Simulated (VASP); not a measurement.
# CaP2Ru2 (I4/mmm) in VASP: single point with PBEsol

Aim: the single point of CaP2Ru2 with PBEsol.

Program: VASP 6.6.1. These are calculated values, not measurements. Logs are shortened: lines on timing, memory, paths and dates and some standing lists are left out, and cuts for length are marked.

## Step 1: The cell of the first run

The structure is tetragonal, space group I4/mmm (No. 139). Conventional cell: a = 4.030 Å, b = 4.030 Å, c = 9.642 Å, α = 90.00°, β = 90.00°, γ = 90.00°. Ca (site symmetry 4/mmm) has 10 P at 3.12 to 3.56 Å and 8 Ru at 3.14 Å and 4 Ca at 4.03 Å within 4.1 Å. Within 3.2 Å of P (site symmetry 4mm) lie 4 Ru at 2.32 Å and 1 P at 2.53 Å and 4 Ca at 3.12 Å. Ru (site symmetry -4m2) has 4 P at 2.32 Å and 4 Ru at 2.85 Å and 4 Ca at 3.14 Å within 3.2 Å.

## Step 2: Single point, PBEsol

INCAR reads:

```
SYSTEM = CaP2Ru2
PREC = Accurate
ENCUT = 500
EDIFF = 1E-6
ISMEAR = 1
SIGMA = 0.2
LREAL = .FALSE.
LASPH = .TRUE.
NELM = 120
ALGO = Normal
ISIF = 2
LWAVE = .FALSE.
LCHARG = .FALSE.
GGA = PS
NBANDS = 32
GGA_COMPAT = .FALSE.
```

KPOINTS reads:

```
regular mesh
0
G
  12 12 12
  0 0 0
```

POSCAR reads:

```
CaP2Ru2
1.0
   -2.0148554673      2.0148554673      4.8211734479
    2.0148554673     -2.0148554673      4.8211734479
    2.0148554673      2.0148554673     -4.8211734479
Ca P Ru
1 2 2
Direct
    0.0000000000      0.0000000000      0.0000000000
    0.6309450326      0.6309450326      0.0000000000
    0.3690549674      0.3690549674      0.0000000000
    0.7500000000      0.2500000000      0.5000000000
    0.2500000000      0.7500000000      0.5000000000
```

Potentials or basis: VASP PAW PBE potentials, release 64 (Ca_sv, P, Ru_pv).

Run with:

```
> cat potpaw_PBE.64/Ca_sv/POTCAR potpaw_PBE.64/P/POTCAR potpaw_PBE.64/Ru_pv/POTCAR > POTCAR
> mpirun -np 1 vasp_std > vasp.out
```

OUTCAR:

```text
SYSTEM = CaP2Ru2
   PREC = Accurate
   ENCUT = 500
   EDIFF = 1E-6
   ISMEAR = 1
   LREAL = .FALSE.
   LASPH = .TRUE.
   NELM = 120
   ISIF = 2
   GGA = PS

 ion  position               nearest neighbor table
   1  0.000  0.000  0.000-   4 3.14   5 3.14   4 3.14   5 3.14   4 3.14   5 3.14   4 3.14   5 3.14

   2  0.631  0.631  0.000-   5 2.32   4 2.32   4 2.32   5 2.32   3 2.53
   3  0.369  0.369  0.000-   4 2.32   5 2.32   5 2.32   4 2.32   2 2.53
   4  0.750  0.250  0.500-   3 2.32   2 2.32   3 2.32   2 2.32   5 2.85   5 2.85   5 2.85   5 2.85
                             1 3.14   1 3.14   1 3.14   1 3.14
   5  0.250  0.750  0.500-   3 2.32   2 2.32   3 2.32   2 2.32   4 2.85   4 2.85   4 2.85   4 2.85
                             1 3.14   1 3.14   1 3.14   1 3.14

  LATTYP: Found a body centered tetragonal cell.
 ALAT       =     4.0297109346
 C/A-ratio  =     2.3928135423

  Lattice vectors:

 A1 = (  -2.0148554673,   2.0148554673,   4.8211734479)
 A2 = (   2.0148554673,  -2.0148554673,   4.8211734479)
 A3 = (   2.0148554673,   2.0148554673,  -4.8211734479)

Analysis of symmetry for initial positions (statically):
=====================================================================
 Subroutine PRICEL returns:
 Original cell was already a primitive cell.

 Routine SETGRP: Setting up the symmetry group for a
 body centered tetragonal supercell.

 Subroutine GETGRP returns: Found 16 space group operations
 (whereof 16 operations were pure point group operations)
 out of a pool of 16 trial point group operations.

The static configuration has the point symmetry D_4h.

Analysis of symmetry for dynamics (positions and initial velocities):
=====================================================================
 Subroutine PRICEL returns:
 Original cell was already a primitive cell.

 Routine SETGRP: Setting up the symmetry group for a
 body centered tetragonal supercell.

 Subroutine GETGRP returns: Found 16 space group operations
 (whereof 16 operations were pure point group operations)
 out of a pool of 16 trial point group operations.

The dynamic configuration has the point symmetry D_4h.

 Subroutine INISYM returns: Found 16 space group operations
 (whereof 16 operations are pure point group operations),
 and found     1 'primitive' translations

----------------------------------------------------------------------------------------

                                     Primitive cell

  volume of cell :      78.2890

  direct lattice vectors                    reciprocal lattice vectors
    -2.014855467  2.014855467  4.821173448     0.000000000  0.248156758  0.103709191
     2.014855467 -2.014855467  4.821173448     0.248156758  0.000000000  0.103709191
     2.014855467  2.014855467 -4.821173448     0.248156758  0.248156758  0.000000000

  length of vectors
     5.600267719  5.600267719  5.600267719     0.268956080  0.268956080  0.350946652

  position of ions in fractional coordinates (direct lattice)
     0.000000000  0.000000000  0.000000000
     0.630945033  0.630945033  0.000000000
     0.369054967  0.369054967  0.000000000
     0.750000000  0.250000000  0.500000000
     0.250000000  0.750000000  0.500000000

  ion indices of the primitive-cell ions
   primitive index   ion index
                 1           1
                 2           2
                 3           3
                 4           4
                 5           5

----------------------------------------------------------------------------------------

 KPOINTS: regular mesh

Automatic generation of k-mesh.
 Grid dimensions read from file:
 generate k-points for:   12   12   12

 Generating k-lattice:

  Cartesian coordinates                     Fractional coordinates (reciprocal lattice)
     0.000000000  0.020679730  0.008642433     0.083333333 -0.000000000  0.000000000
     0.020679730  0.000000000  0.008642433    -0.000000000  0.083333333  0.000000000
     0.020679730  0.020679730  0.000000000     0.000000000  0.000000000  0.083333333

  Length of vectors
     0.022413007  0.022413007  0.029245554

  Shift w.r.t. Gamma in fractional coordinates (k-lattice)
     0.000000000  0.000000000  0.000000000

 Subroutine IBZKPT returns following result:
 ===========================================

 Found    163 irreducible k-points:

 Following reciprocal coordinates:
            Coordinates               Weight
  0.000000  0.000000  0.000000      1.000000
  0.083333 -0.000000  0.000000      8.000000
  0.166667  0.000000  0.000000      8.000000
  0.250000 -0.000000  0.000000      8.000000
  0.333333 -0.000000  0.000000      8.000000
  0.416667  0.000000  0.000000      8.000000
[... 16 lines left out ...]
  0.500000  0.166667  0.000000     16.000000
 -0.416667  0.166667  0.000000     16.000000
 [... further k-points ...]
   k-points           NKPTS =    163   k-points in BZ     NKDIM =    163   number of bands    NBANDS=     32
   number of dos      NEDOS =    301   number of ions     NIONS =      5
   total plane-waves  NPLWV =  74088
   dimension x,y,z NGX =    42 NGY =   42 NGZ =   42
   dimension x,y,z NGXF=    84 NGYF=   84 NGZF=   84
   ions per type =               1   2   2
   NGX,Y,Z   is equivalent  to a cutoff of  12.47, 12.47, 12.47 a.u.
   NGXF,Y,Z  is equivalent  to a cutoff of  24.94, 24.94, 24.94 a.u.
 SYSTEM =  CaP2Ru2
   PREC   = accura    normal or accurate (medium, high low for compatibility)
   ISTART =      0    job   : 0-new  1-cont  2-samecut
   ICHARG =      2    charge: 1-file 2-atom 10-const
   ISPIN  =      1    spin polarized calculation?
   LNONCOLLINEAR =      F non collinear calculations
   LSORBIT =      F    spin-orbit coupling
   LASPH  =      T    aspherical Exc in radial PAW
   ENCUT  =  500.0 eV  36.75 Ry    6.06 a.u.  10.21 10.21 10.21*2*pi/ulx,y,z
   NELM   =    120;   NELMIN=  2; NELMDL= -5     # of ELM steps
   EDIFF  = 0.1E-05   stopping-criterion for ELM
   LREAL  =      F    real-space projection
   EDIFFG = 0.1E-04   stopping-criterion for IOM
   NSW    =      0    number of steps for IOM
   IBRION =     -1    ionic relax: 0-MD 1-quasi-New 2-CG
   NFREE  =      0    steps in history (QN), initial steepest desc. (CG)
   ISIF   =      2    stress and relaxation
   ISYM   =      2    0-nonsym 1-usesym 2-fastsym
   POTIM  = 0.5000    time-step for ionic-motion
   TEBEG  =    0.0;   TEEND  =   0.0 temperature during run
   PSTRESS=    0.0 pullay stress
   NELECT =      48.0000    total number of electrons
   NUPDOWN=      -1.0000    fix difference up-down
   EMIN   =  10.00;   EMAX   =-10.00  energy-range for DOS
   EFERMI =   0.00;   METHOD = LEGACY
   ISMEAR =     1;   SIGMA  =   0.20  broadening in eV -4-tet -1-fermi 0-gaus
   EFERMI_NEDOS =   21; number of points for ismear=-14 and -15
   IALGO  =     38    algorithm
   IMIX   =      4    mixing-type and parameters
     AMIX     =   0.40;   BMIX     =  1.00
     AMIX_MAG =   1.60;   BMIX_MAG =  1.00
  volume/ion in A,a.u.               =      15.66       105.66
  Fermi-wavevector in a.u.,A,eV,Ry     =   1.390769  2.628173 26.316919  1.934239
  Thomas-Fermi vector in A             =   2.514672
   LORBIT       =      0    0 simple, 1 ext, 2 COOP (PROOUT), +10 PAW based schemes
   GGA     = PS    functional components
   LHFCALC =     F    Hartree Fock is set to
   AEXX    =    0.0000 exact exchange contribution
   IVDW    =     0    specifies the selected vdW correction
   LEPSILON=     F    determine dielectric tensor
   LRPA    =     F    only Hartree local field effects (RPA)
 non-spin polarized calculation
 Methfessel and Paxton  Order N= 1 SIGMA  =   0.20
  energy-cutoff  :      500.00
  volume of cell :       78.29
 maximum number of plane-waves:      2018
 NGX is ok and might be reduce to    42
   NGX = 21   NGY = 21   NGZ = 21

 number of electron      48.0000002 magnetization

 Free energy of the ion-electron system (eV)
  ---------------------------------------------------
  ext. energy  EPLUGINS =         0.00000000
  ---------------------------------------------------
  free energy    TOTEN  =       -38.86524662 eV

  energy without entropy =      -38.86514101  energy(sigma->0) =      -38.86521142

 E-fermi :   9.3165     XC(G=0): -11.9599

 val. band max:        9.3147982957   @ k =  -0.1667   0.5000   0.1667
 cond. band min:       9.3210474932   @ k =  -0.2500   0.3333   0.1667
 fundamental gap:      0.0062491975
 Fermi energy:         9.3164962178

 k-point     1 :       0.0000    0.0000    0.0000
  band No.  band energies     occupation
      1     -33.5975      2.00000
      2     -33.5975      2.00000
      3     -33.2924      2.00000
      4     -33.2924      2.00000
      5     -33.2523      2.00000
      6     -33.1733      2.00000
[... 24 lines left out ...]
     31      13.7131      0.00000
     32      15.2118      0.00000

 k-point     2 :       0.0833   -0.0000    0.0000
  band No.  band energies     occupation
      1     -33.5930      2.00000
      2     -33.5924      2.00000
      3     -33.2985      2.00000
      4     -33.2977      2.00000
      5     -33.2510      2.00000
      6     -33.1746      2.00000
[... 24 lines left out ...]
     31      13.8820      0.00000
     32      14.8057      0.00000

 k-point     3 :       0.1667    0.0000    0.0000
  band No.  band energies     occupation
      1     -33.5798      2.00000
      2     -33.5774      2.00000
      3     -33.3159      2.00000
      4     -33.3132      2.00000
      5     -33.2470      2.00000
      6     -33.1784      2.00000
[... 24 lines left out ...]
     31      14.2413      0.00000
     32      14.3603      0.00000

 k-point     4 :       0.2500   -0.0000    0.0000
  band No.  band energies     occupation
      1     -33.5584      2.00000
      2     -33.5535      2.00000
      3     -33.3431      2.00000
      4     -33.3378      2.00000
      5     -33.2406      2.00000
      6     -33.1845      2.00000
[... 24 lines left out ...]
     31      14.3238      0.00000
     32      14.4330      0.00000

 k-point     5 :       0.3333   -0.0000    0.0000
  band No.  band energies     occupation
      1     -33.5297      2.00000
      2     -33.5222      2.00000
      3     -33.3776      2.00000
      4     -33.3697      2.00000
      5     -33.2323      2.00000
      6     -33.1925      2.00000
[... 584 lines left out ...]
     31      14.0072      0.00000
     32      14.3812      0.00000

 k-point    22 :       0.4167    0.1667    0.0000
  band No.  band energies     occupation
      1     -33.5795      2.00000
      2     -33.5118      2.00000
      3     -33.3921      2.00000
      4     -33.3229      2.00000
      5     -33.2213      2.00000
      6     -33.2028      2.00000
[... 24 lines left out ...]
     31      14.0267      0.00000
     32      14.3605      0.00000

 k-point    23 :       0.5000    0.1667    0.0000
  band No.  band energies     occupation
      1     -33.5496      2.00000
      2     -33.5491      2.00000
      3     -33.3546      2.00000
      4     -33.3545      2.00000
      5     -33.2123      2.00000
      6     -33.2115      2.00000
[... 24 lines left out ...]
     31      14.1222      0.00000
     32      14.2270      0.00000

 k-point    24 :      -0.4167    0.1667    0.0000
  band No.  band energies     occupation
      1     -33.5792      2.00000
      2     -33.5121      2.00000
      3     -33.3921      2.00000
      4     -33.3230      2.00000
      5     -33.2205      2.00000
      6     -33.2032      2.00000
[... 24 lines left out ...]
     31      14.1144      0.00000
     32      14.2996      0.00000

 [... further k-points ...]

------------------------ aborting loop because EDIFF is reached ----------------------------------------

  FORCE on cell =-STRESS in cart. coord.  units (eV):
  Direction    XX          YY          ZZ          XY          YZ          ZX
  --------------------------------------------------------------------------------------
  -------------------------------------------------------------------------------------
  Total        0.1057014      0.1057014      0.0764260      0.0000000      0.0000000      0.0000000
  in kB        2.1631700      2.1631700      1.5640514      0.0000000      0.0000000      0.0000000
  external PRESSURE =       1.9634638 kB  Pullay stress =       0.0000000 kB

 VOLUME and BASIS-vectors are now :
 -----------------------------------------------------------------------------
  energy-cutoff  :      500.00
  volume of cell :       78.29
      direct lattice vectors                 reciprocal lattice vectors
    -2.014855467  2.014855467  4.821173448     0.000000000  0.248156758  0.103709191
     2.014855467 -2.014855467  4.821173448     0.248156758  0.000000000  0.103709191
     2.014855467  2.014855467 -4.821173448     0.248156758  0.248156758  0.000000000

 POSITION                                       TOTAL-FORCE (eV/Angst)
 -----------------------------------------------------------------------------------
      0.00000      0.00000      0.00000         0.000000      0.000000      0.000000
      0.00000      0.00000      6.08379        -0.000000     -0.000000     -0.000226
      0.00000      0.00000      3.55856         0.000000      0.000000      0.000226
      0.00000      2.01486      2.41059         0.000000      0.000000      0.000000
      2.01486      0.00000      2.41059         0.000000      0.000000      0.000000
 -----------------------------------------------------------------------------------
    total drift:                               -0.000000     -0.000000     -0.000000

  FREE ENERGIE OF THE ION-ELECTRON SYSTEM (eV)
  ---------------------------------------------------
  free  energy   TOTEN  =       -38.8652466245 eV

  energy  without entropy=      -38.8651410133  energy(sigma->0) =      -38.86521142
```

It took 12 min on 1 thread of Intel Xeon (Emerald Rapids), shared host; peak memory 0.51 GiB.

What came out:

```
Free energy            : -38.8652 eV
Pressure               : 0.2 GPa
Band gap on the k mesh : zero (bands 24 and 25 overlap by 2.31 eV)
```

Levels at points of the mesh, in eV from the Fermi level:
| k point | band 21 | band 22 | band 23 | band 24 | band 25 | band 26 | band 27 | band 28 |
| --- | --- | --- | --- | --- | --- | --- | --- | --- |
| (0.00, 0.00, 0.00) | -1.30 | -0.59 | -0.41 | -0.41 | 0.78 | 1.17 | 2.19 | 2.19 |
| (0.50, 0.00, 0.00) | -2.52 | -2.50 | -1.68 | -0.70 | 0.74 | 2.10 | 2.34 | 3.12 |
| (0.50, 0.50, 0.00) | -2.67 | -1.56 | -1.14 | -1.07 | -0.78 | 1.14 | 1.23 | 1.55 |
| (0.50, 0.50, 0.50) | -0.55 | -0.17 | -0.17 | 0.22 | 1.17 | 2.09 | 2.85 | 3.43 |

Caveat: the PAW data sets were made with another functional, which shifts forces and pressure a little.
